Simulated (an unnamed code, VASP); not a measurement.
## Cross-check of PbSe (Clausthalite) between VASP and the unnamed code

Aim: how closely do two programs agree when they are given the same cell, functional and k mesh? The cell is taken from a series of runs on this material, whose earlier steps may have relaxed, scaled, displaced or heated it; both programs get it as it stands.

Program: the unnamed code. Level of theory: plane waves, with VASP 6.6.1 beside it; PBE. Results are calculated unless marked as measured.

In doubt: the program warns that the response may not be converged on this k-mesh (step 3), which bears on the force constants and all frequencies.

## Step 1: Set-up

The structure is cubic, space group Fm-3m (No. 225). Conventional cell: a = 6.197 Å, b = 6.197 Å, c = 6.197 Å, α = 90.00°, β = 90.00°, γ = 90.00°. Se has 6 Pb at 3.10 Å nearest. Nearest to Pb lie 6 Se at 3.10 Å. Farther neighbours and most contacts between anions are not listed.

Structure file:

```cif
data_structure
_symmetry_space_group_name_H-M 'Fm-3m'
_symmetry_Int_Tables_number 225
_cell_length_a 6.1970
_cell_length_b 6.1970
_cell_length_c 6.1970
_cell_angle_alpha 90.000
_cell_angle_beta 90.000
_cell_angle_gamma 90.000
_cell_volume 237.98
loop_
_atom_site_label
_atom_site_type_symbol
_atom_site_symmetry_multiplicity
_atom_site_Wyckoff_symbol
_atom_site_fract_x
_atom_site_fract_y
_atom_site_fract_z
_atom_site_occupancy
Se1 Se 4 b 0.50000 0.00000 0.00000 1
Pb1 Pb 4 a 0.00000 0.00000 0.00000 1
```

## Step 2: VASP: zone-centre phonons, PBE

Second derivatives magnify differences that forces hide, and they need a tight electronic threshold.

Lines of VASP's logs that name or quote its potential files are left out.

Input file INCAR:

```
SYSTEM = PbSe
PREC = Accurate
ENCUT = 500
EDIFF = 1E-08
NELM = 120
ISMEAR = 0
SIGMA = 0.01
LREAL = .FALSE.
ALGO = Normal
GGA = PE
NBANDS = 16
LORBIT = 11
LWAVE = .FALSE.
LCHARG = .FALSE.
ISIF = 2
IBRION = 8
LEPSILON = .TRUE.
LASPH = .TRUE.
GGA_COMPAT = .FALSE.
EFERMI = MIDGAP
KPAR = 2
```

Input file POSCAR:

```
PbSe
1.0
    0.0000000000      3.0985011176      3.0985011176
    3.0985011176      0.0000000000      3.0985011176
    3.0985011176      3.0985011176      0.0000000000
Se Pb
1 1
Direct
    0.5000000000      0.5000000000      0.5000000000
    0.0000000000      0.0000000000      0.0000000000
```

Input file KPOINTS:

```
Automatic mesh
0
Gamma
16 16 16
0 0 0
```

Potentials, in the order of the species: Se and Pb_d (PBE family, release 64).

The run is started by

```
$ mpirun -np 2 vasp_std
```

Numbers of over 12 decimals in the logs are rounded to 6 here.

Log:

```text
[banner, memory and clock lines left out]
running    2 mpi-ranks, on    1 nodes
 distrk:  each k-point on    1 cores,    2 groups
 distr:  one band on    1 cores,    1 groups

 POSCAR found type information on POSCAR SePb
 POSCAR found :  2 types and       2 ions
 LDA part: xc-table for (Slater+PW92), standard interpolation
 POSCAR, INCAR and KPOINTS ok, starting setup
 FFT: planning ... GRIDC
 FFT: planning ... GRID_SOFT
 FFT: planning ... GRID
 WAVECAR not read
 entering main loop
       N       E                     dE             d eps       ncg     rms          rms(c)
DAV:   1     0.153278506202E+03    0.15328E+03   -0.93682E+03  4648   0.122E+03
DAV:   2     0.244808516938E+01   -0.15083E+03   -0.14649E+03  4968   0.317E+02
DAV:   3    -0.827714949960E+01   -0.10725E+02   -0.10684E+02  5936   0.884E+01
DAV:   4    -0.850310327758E+01   -0.22595E+00   -0.22588E+00  5632   0.156E+01
DAV:   5    -0.851167507931E+01   -0.85718E-02   -0.85716E-02  6608   0.278E+00    0.272E+00
DAV:   6    -0.819818489167E+01    0.31349E+00   -0.82932E-01  7040   0.620E+00    0.149E+00
DAV:   7    -0.819373185209E+01    0.44530E-02   -0.12536E-01  5744   0.175E+00    0.840E-01
DAV:   8    -0.819740426051E+01   -0.36724E-02   -0.14350E-02  5816   0.133E+00    0.181E-01
DAV:   9    -0.819688625039E+01    0.51801E-03   -0.29095E-03  7280   0.523E-01    0.579E-02
DAV:  10    -0.819697620371E+01   -0.89953E-04   -0.22713E-04  5608   0.962E-02    0.193E-02
DAV:  11    -0.819698348829E+01   -0.72846E-05   -0.54021E-05  6392   0.788E-02    0.787E-03
DAV:  12    -0.819698354249E+01   -0.54198E-07   -0.30113E-06  5768   0.120E-02    0.169E-03
DAV:  13    -0.819698360395E+01   -0.61457E-07   -0.19990E-07  6160   0.401E-03    0.504E-04
DAV:  14    -0.819698364574E+01   -0.41788E-07   -0.57374E-08  5528   0.128E-03    0.133E-04
DAV:  15    -0.819698365169E+01   -0.59536E-08   -0.10517E-09  4792   0.282E-04
   1 F= -.81969837E+01 E0= -.81969837E+01  d E =0.000000E+00
 Linear response reoptimize wavefunctions to high precision
DAV:   1    -0.819698365818E+01   -0.64956E-08   -0.39830E-10  4248   0.131E-04
DAV:   2    -0.819698365822E+01   -0.37062E-10   -0.37380E-11  3488   0.728E-05
 Linear response G [H, r] |phi>, progress :
  Direction:   1
       N       E                     dE             d eps       ncg     rms
RMM:   1    -0.784552378910E+02   -0.78455E+02    0.19746E+02  6756   0.119E+02
RMM:   2    -0.756219209417E+02    0.28333E+01   -0.17042E+01  8263   0.258E+01
RMM:   3    -0.758640985265E+02   -0.24218E+00   -0.98243E-01  8536   0.943E+00
RMM:   4    -0.759299188105E+02   -0.65820E-01   -0.36341E-01  8469   0.409E+00
RMM:   5    -0.759303984261E+02   -0.47962E-03   -0.49408E-02  8479   0.133E+00
RMM:   6    -0.759305767399E+02   -0.17831E-03   -0.57625E-03  8652   0.497E-01
RMM:   7    -0.759306999264E+02   -0.12319E-03   -0.12396E-03  8638   0.192E-01
RMM:   8    -0.759306842000E+02    0.15726E-04   -0.13187E-04  8952   0.695E-02
RMM:   9    -0.759306912773E+02   -0.70773E-05   -0.97867E-05  8996   0.288E-02
RMM:  10    -0.759306850193E+02    0.62580E-05   -0.14933E-05  8934   0.126E-02
RMM:  11    -0.759306871824E+02   -0.21631E-05   -0.29411E-05  8069   0.613E-03
RMM:  12    -0.759306854310E+02    0.17514E-05   -0.30457E-06  7611   0.361E-03
RMM:  13    -0.759306860688E+02   -0.63778E-06   -0.24646E-05  7238   0.256E-03
RMM:  14    -0.759306855047E+02    0.56403E-06   -0.37339E-05  6995   0.209E-03
RMM:  15    -0.759306854255E+02    0.79288E-07   -0.35462E-05  6673   0.189E-03
RMM:  16    -0.759306848786E+02    0.54687E-06   -0.27170E-05  6356   0.180E-03
RMM:  17    -0.759306851188E+02   -0.24018E-06   -0.93359E-06  6225   0.174E-03
RMM:  18    -0.759306859502E+02   -0.83143E-06   -0.19584E-05  6081   0.172E-03
 Linear response G [H, r] |phi>, progress :
  Direction:   2
       N       E                     dE             d eps       ncg     rms
RMM:   1    -0.829509994885E+02   -0.82951E+02    0.12011E+02  6831   0.117E+02
RMM:   2    -0.953094811568E+02   -0.12358E+02   -0.16004E+01  8184   0.256E+01
RMM:   3    -0.955123800142E+02   -0.20290E+00   -0.78875E-01  8483   0.968E+00
RMM:   4    -0.955931858796E+02   -0.80806E-01   -0.29102E-01  8583   0.379E+00
RMM:   5    -0.955972535143E+02   -0.40676E-02   -0.29027E-02  8459   0.116E+00
RMM:   6    -0.955971878490E+02    0.65665E-04   -0.49080E-03  8844   0.489E-01
RMM:   7    -0.955973244028E+02   -0.13655E-03   -0.12297E-03  8695   0.201E-01
RMM:   8    -0.955973035550E+02    0.20848E-04   -0.12542E-04  9028   0.726E-02
RMM:   9    -0.955973136901E+02   -0.10135E-04   -0.10048E-04  9117   0.296E-02
RMM:  10    -0.955973064856E+02    0.72045E-05   -0.25739E-06  9038   0.126E-02
RMM:  11    -0.955973094409E+02   -0.29552E-05   -0.29016E-05  8115   0.614E-03
RMM:  12    -0.955973077568E+02    0.16840E-05   -0.12179E-05  7767   0.383E-03
RMM:  13    -0.955973077373E+02    0.19540E-07   -0.19191E-05  7310   0.278E-03
[...]
RMM:   1    -0.477749294335E+01   -0.47775E+01   -0.31706E+01  7598   0.606E+00
RMM:   2    -0.530177324923E+01   -0.52428E+00   -0.12060E-01  8298   0.189E+00
RMM:   3    -0.530896948702E+01   -0.71962E-02   -0.13419E-02  8809   0.682E-01
RMM:   4    -0.530982886168E+01   -0.85937E-03   -0.97298E-04  8440   0.172E-01
RMM:   5    -0.530986917089E+01   -0.40309E-04   -0.20997E-04  8864   0.775E-02
[...]
RMM:  14    -0.345923102896E+01   -0.10388E-05    0.84005E-08 11434   0.121E-04    0.342E-06
 change of polarisation eV/A/(eV/A) component  1 :     6.447     0.584     0.347
 dielectric tensor                  component  1 :    20.608     1.776     1.054
 Linear response to external field, progress :
  Direction:   2
       N       E                     dE             d eps       ncg     rms          rms(c)
RMM:   1    -0.294099911084E+01   -0.29410E+01   -0.19011E+01 18668   0.513E+00
RMM:   2    -0.332090525252E+01   -0.37991E+00   -0.80725E-02 20232   0.154E+00    0.238E+00
RMM:   3    -0.327272789288E+01    0.48177E-01   -0.76530E-02 18202   0.196E+00    0.133E+00
RMM:   4    -0.339873519534E+01   -0.12601E+00   -0.10437E-01 19792   0.207E+00    0.282E-01
RMM:   5    -0.344996142577E+01   -0.51226E-01   -0.72422E-03 20338   0.643E-01    0.637E-02
RMM:   6    -0.345506984891E+01   -0.51084E-02   -0.54867E-04 21050   0.173E-01    0.390E-02
RMM:   7    -0.345911892790E+01   -0.40491E-02   -0.14834E-04 20009   0.808E-02    0.751E-03
RMM:   8    -0.345929000467E+01   -0.17108E-03   -0.21658E-05 20652   0.307E-02    0.368E-03
RMM:   9    -0.345919960253E+01    0.90402E-04   -0.29246E-06 19947   0.105E-02    0.526E-04
RMM:  10    -0.345923921134E+01   -0.39609E-04   -0.43233E-07 21679   0.437E-03    0.205E-04
RMM:  11    -0.345923354722E+01    0.56641E-05   -0.42168E-08 19958   0.157E-03    0.699E-05
RMM:  12    -0.345922698787E+01    0.65594E-05   -0.19202E-07 21171   0.637E-04    0.348E-05
RMM:  13    -0.345922832629E+01   -0.13384E-05   -0.12837E-07 15517   0.242E-04    0.169E-05
RMM:  14    -0.345922946024E+01   -0.11339E-05   -0.46685E-08 11854   0.122E-04    0.266E-06
 change of polarisation eV/A/(eV/A) component  2 :     0.076     6.447     0.074
 dielectric tensor                  component  2 :     0.231    20.608     0.227
 Linear response to external field, progress :
  Direction:   3
       N       E                     dE             d eps       ncg     rms          rms(c)
RMM:   1    -0.294099984992E+01   -0.29410E+01   -0.19011E+01 18666   0.513E+00
RMM:   2    -0.332090588156E+01   -0.37991E+00   -0.80721E-02 20234   0.154E+00    0.238E+00
RMM:   3    -0.327273059473E+01    0.48175E-01   -0.76538E-02 18200   0.195E+00    0.133E+00
RMM:   4    -0.339873325032E+01   -0.12600E+00   -0.10434E-01 19791   0.207E+00    0.282E-01
RMM:   5    -0.344996361129E+01   -0.51230E-01   -0.72412E-03 20335   0.643E-01    0.637E-02
RMM:   6    -0.345506876828E+01   -0.51052E-02   -0.54816E-04 21043   0.173E-01    0.390E-02
RMM:   7    -0.345911998744E+01   -0.40512E-02   -0.14826E-04 20005   0.808E-02    0.751E-03
RMM:   8    -0.345929085289E+01   -0.17087E-03   -0.21679E-05 20665   0.307E-02    0.368E-03
RMM:   9    -0.345920049792E+01    0.90355E-04   -0.29650E-06 19930   0.105E-02    0.523E-04
RMM:  10    -0.345924039853E+01   -0.39901E-04   -0.47448E-07 21673   0.435E-03    0.206E-04
RMM:  11    -0.345923405272E+01    0.63458E-05   -0.43840E-08 19985   0.157E-03    0.682E-05
RMM:  12    -0.345922770821E+01    0.63445E-05    0.28741E-08 21160   0.635E-04    0.349E-05
RMM:  13    -0.345922908263E+01   -0.13744E-05   -0.22017E-07 15460   0.241E-04    0.169E-05
RMM:  14    -0.345923019214E+01   -0.11095E-05   -0.48436E-09 11873   0.123E-04    0.260E-06
 change of polarisation eV/A/(eV/A) component  3 :    -0.248     0.205     6.447
 dielectric tensor                  component  3 :    -0.755     0.624    20.608
 Linear response DOF=           2
 Linear response progress:
  Degree of freedom:   1/  2
       N       E                     dE             d eps       ncg     rms          rms(c)
RMM:   1    -0.849324879641E-01   -0.84932E-01    0.82701E-02 23387   0.121E+00
RMM:   2    -0.843268164898E-01    0.60567E-03   -0.12820E-03 18915   0.313E-01    0.726E-02
RMM:   3    -0.848110125484E-01   -0.48420E-03   -0.40499E-04 20611   0.137E-01    0.312E-02
RMM:   4    -0.852707549523E-01   -0.45974E-03   -0.75171E-05 20010   0.548E-02    0.893E-03
RMM:   5    -0.853492860848E-01   -0.78531E-04   -0.95727E-06 21020   0.242E-02    0.524E-03
RMM:   6    -0.853414255845E-01    0.78605E-05   -0.17015E-06 19539   0.873E-03    0.140E-03
RMM:   7    -0.853446736960E-01   -0.32481E-05   -0.15340E-07 21034   0.280E-03    0.598E-04
RMM:   8    -0.853422065865E-01    0.24671E-05   -0.24926E-08 19807   0.107E-03    0.611E-05
RMM:   9    -0.853421221328E-01    0.84454E-07   -0.53317E-09 21177   0.455E-04    0.654E-05
RMM:  10    -0.853422382383E-01   -0.11611E-06   -0.10005E-09 21555   0.176E-04    0.195E-05
RMM:  11    -0.853422577996E-01   -0.19561E-07   -0.45800E-10 20670   0.741E-05    0.255E-06
RMM:  12    -0.853422645215E-01   -0.67219E-08   -0.13154E-09 20697   0.316E-05    0.226E-06
 first order change of Fermi-energy   0.52121E-03
 force on displaced ion       1 direction 1 :  -0.312   0.000   0.000
 Born effective charge ion    1 direction 1 :  -4.800   0.000   0.000
 Linear response progress:
  Degree of freedom:   2/  2
       N       E                     dE             d eps       ncg     rms          rms(c)
RMM:   1    -0.332890333614E+00   -0.33289E+00   -0.24232E-01 15421   0.503E+00
RMM:   2    -0.334518222978E+00   -0.16279E-02   -0.76957E-03 17734   0.840E-01    0.398E-02
RMM:   3    -0.334316135023E+00    0.20209E-03   -0.77163E-04 19859   0.224E-01    0.240E-02
RMM:   4    -0.333825206491E+00    0.49093E-03   -0.62496E-05 18988   0.717E-02    0.319E-03
RMM:   5    -0.333848736577E+00   -0.23530E-04   -0.87811E-06 19968   0.243E-02    0.206E-03
RMM:   6    -0.333865328937E+00   -0.16592E-04   -0.17613E-06 19618   0.966E-03    0.553E-04
RMM:   7    -0.333865924228E+00   -0.59529E-06   -0.25400E-07 20242   0.342E-03    0.264E-04
RMM:   8    -0.333868561157E+00   -0.26369E-05   -0.57516E-08 19963   0.135E-03    0.439E-05
RMM:   9    -0.333868383661E+00    0.17750E-06   -0.17635E-08 20069   0.577E-04    0.188E-05
RMM:  10    -0.333868204885E+00    0.17878E-06   -0.71968E-09 20020   0.249E-04    0.452E-06
RMM:  11    -0.333868272152E+00   -0.67267E-07   -0.18356E-09 20617   0.126E-04    0.331E-06
RMM:  12    -0.333868249326E+00    0.22826E-07    0.33356E-09 20501   0.728E-05    0.150E-06
RMM:  13    -0.333868240208E+00    0.91182E-08    0.70789E-10 20364   0.459E-05    0.383E-07
 first order change of Fermi-energy  -0.33139E-04
 force on displaced ion       2 direction 1 :  -0.301   0.000   0.000
 Born effective charge ion    2 direction 1 :   4.801   0.000   0.000
 Born effective charges drift removed
 Linear response finished
```

Parts of OUTCAR (step 2):

```text
ion  position               nearest neighbor table
   1  0.500  0.500  0.500-   2 3.10   2 3.10   2 3.10   2 3.10   2 3.10   2 3.10
   2  0.000  0.000  0.000-   1 3.10   1 3.10   1 3.10   1 3.10   1 3.10   1 3.10

  LATTYP: Found a face centered cubic cell.
 ALAT       =     6.1970022352

 Subroutine GETGRP returns: Found 48 space group operations
 (whereof 48 operations were pure point group operations)

The static configuration has the point symmetry O_h .

 Found    145 irreducible k-points:

   k-points           NKPTS =    145   k-points in BZ     NKDIM =    145   number of bands    NBANDS=     16

   dimension x,y,z NGX =    32 NGY =   32 NGZ =   32
   dimension x,y,z NGXF=    64 NGYF=   64 NGZF=   64

   ENCUT  =  500.0 eV  36.75 Ry    6.06 a.u.   7.99  7.99  7.99*2*pi/ulx,y,z

   NELECT =      20.0000    total number of electrons

 k-points in reciprocal lattice and weights: Automatic mesh
   0.00000000  0.00000000  0.00000000       0.000
   0.06250000  0.00000000  0.00000000       0.002
   0.12500000  0.00000000  0.00000000       0.002
   0.18750000  0.00000000  0.00000000       0.002
   0.25000000  0.00000000  0.00000000       0.002
   0.31250000  0.00000000  0.00000000       0.002
   0.37500000  0.00000000  0.00000000       0.002
   0.43750000  0.00000000  0.00000000       0.002
   0.50000000  0.00000000  0.00000000       0.001
[...]
-0.31250000  0.50000000  0.18750000       0.003
  -0.25000000  0.50000000  0.25000000       0.001

 average (electrostatic) potential at core
       1 -53.1880       2 -92.7207

  Total        0.1762074      0.1762074      0.1762074     -0.0000000     -0.0000000      0.0000000
  in kB        4.7451479      4.7451479      4.7451479     -0.0000000     -0.0000000      0.0000000
  external PRESSURE =       4.7451479 kB  Pullay stress =       0.0000000 kB

  energy-cutoff  :      500.00
  volume of cell :       59.50
      direct lattice vectors                 reciprocal lattice vectors
     0.000000000  3.098501118  3.098501118    -0.161368346  0.161368346  0.161368346
     3.098501118  0.000000000  3.098501118     0.161368346 -0.161368346  0.161368346
     3.098501118  3.098501118  0.000000000     0.161368346  0.161368346 -0.161368346

 POSITION                                       TOTAL-FORCE (eV/Angst)
 -----------------------------------------------------------------------------------
      3.09850      3.09850      3.09850        -0.000000      0.000000      0.000000
      0.00000      0.00000      0.00000         0.000000     -0.000000     -0.000000
 -----------------------------------------------------------------------------------
    total drift:                                0.000000     -0.000000     -0.000000

 MACROSCOPIC STATIC DIELECTRIC TENSOR (including local field effects in DFT)
 ------------------------------------------------------
          20.607545     0.000000     0.000000
           0.000000    20.607545    -0.000000
          -0.000000     0.000000    20.607545
 ------------------------------------------------------

 PIEZOELECTRIC TENSOR (including local field effects)  for field in x, y, z        (C/m^2)
          XX          YY          ZZ          XY          YZ          ZX
  --------------------------------------------------------------------------------
  x     0.00000     0.00000     0.00000     0.00000     0.00000     0.00000
  y     0.00000     0.00000     0.00000     0.00000     0.00000     0.00000
  z     0.00000     0.00000     0.00000     0.00000     0.00000     0.00000

 BORN EFFECTIVE CHARGES (including local field effects) (in |e|, cummulative output)
 ---------------------------------------------------------------------------------
 ion    1
    1    -4.80038     0.00000     0.00000
    2     0.00000    -4.80038     0.00000
    3     0.00000     0.00000    -4.80038
 ion    2
    1     4.80038     0.00000     0.00000
    2     0.00000     4.80038     0.00000
    3     0.00000     0.00000     4.80038

 Eigenvectors and eigenvalues of the dynamical matrix
 ----------------------------------------------------

   1 f  =    1.150184 THz     7.226821 2PiTHz   38.366018 cm-1     4.756778 meV
             X         Y         Z           dx          dy          dz
      3.098501  3.098501  3.098501     0.855072    0.000000    0.000000
      0.000000  0.000000  0.000000    -0.518510    0.000000    0.000000

   2 f  =    1.150184 THz     7.226821 2PiTHz   38.366018 cm-1     4.756778 meV
             X         Y         Z           dx          dy          dz
      3.098501  3.098501  3.098501    -0.000000   -0.855072    0.000000
      0.000000  0.000000  0.000000    -0.000000    0.518510    0.000000

   3 f  =    1.150184 THz     7.226821 2PiTHz   38.366018 cm-1     4.756778 meV
             X         Y         Z           dx          dy          dz
      3.098501  3.098501  3.098501     0.000000    0.000000   -0.855072
      0.000000  0.000000  0.000000     0.000000    0.000000    0.518510

   4 f/i=    0.009142 THz     0.057443 2PiTHz    0.304956 cm-1     0.037810 meV
             X         Y         Z           dx          dy          dz
      3.098501  3.098501  3.098501     0.449188    0.054083    0.253294
      0.000000  0.000000  0.000000     0.740753    0.089187    0.417705

   5 f/i=    0.009142 THz     0.057443 2PiTHz    0.304956 cm-1     0.037810 meV
             X         Y         Z           dx          dy          dz
      3.098501  3.098501  3.098501     0.140528    0.375061   -0.329293
      0.000000  0.000000  0.000000     0.231744    0.618510   -0.543035

   6 f/i=    0.009142 THz     0.057443 2PiTHz    0.304956 cm-1     0.037810 meV
             X         Y         Z           dx          dy          dz
      3.098501  3.098501  3.098501    -0.217565    0.353917    0.310259
      0.000000  0.000000  0.000000    -0.358785    0.583642    0.511647

 MACROSCOPIC STATIC DIELECTRIC TENSOR IONIC CONTRIBUTION
 ------------------------------------------------------
         228.267156     0.000000     0.000000
           0.000000   228.267156    -0.000000
           0.000000    -0.000000   228.267156
 ------------------------------------------------------

 ELASTIC MODULI CONTR FROM IONIC RELAXATION (kBar)
 Direction    XX          YY          ZZ          XY          YZ          ZX
 --------------------------------------------------------------------------------
 XX           0.0000      0.0000      0.0000      0.0000      0.0000      0.0000
 YY           0.0000      0.0000      0.0000      0.0000      0.0000      0.0000
 ZZ           0.0000      0.0000      0.0000      0.0000      0.0000      0.0000
 XY           0.0000      0.0000      0.0000      0.0000      0.0000      0.0000
 YZ           0.0000      0.0000      0.0000      0.0000      0.0000      0.0000
 ZX           0.0000      0.0000      0.0000      0.0000      0.0000      0.0000
 --------------------------------------------------------------------------------

 PIEZOELECTRIC TENSOR IONIC CONTR  for field in x, y, z        (C/m^2)
          XX          YY          ZZ          XY          YZ          ZX
  --------------------------------------------------------------------------------
  x     0.00000     0.00000     0.00000     0.00000     0.00000     0.00000
  y     0.00000     0.00000     0.00000     0.00000     0.00000     0.00000
  z     0.00000     0.00000     0.00000     0.00000     0.00000     0.00000
```

With a direct gap this small, the dielectric response converges slowly with the mesh, so tensor and charges are uncertain; a mesh that holds the point of the least gap tends to give too large a tensor.

(Part 1 of 2 ends here.)

[Lines on the potential files, build, host, timing and source positions are cut from VASP's logs without a mark.]

[Logs are printed without paths, hosts, clocks, repeated set-up lines and the standing remarks that a program may print on its own settings, such as how far it seeks lower states.]

[Hosts, paths, dates, database ids (printed as entryN), source tags and the programs' standing remarks are cut or masked in the printed files.]

[VASP runs that did not converge can be left out without a line of their own.]
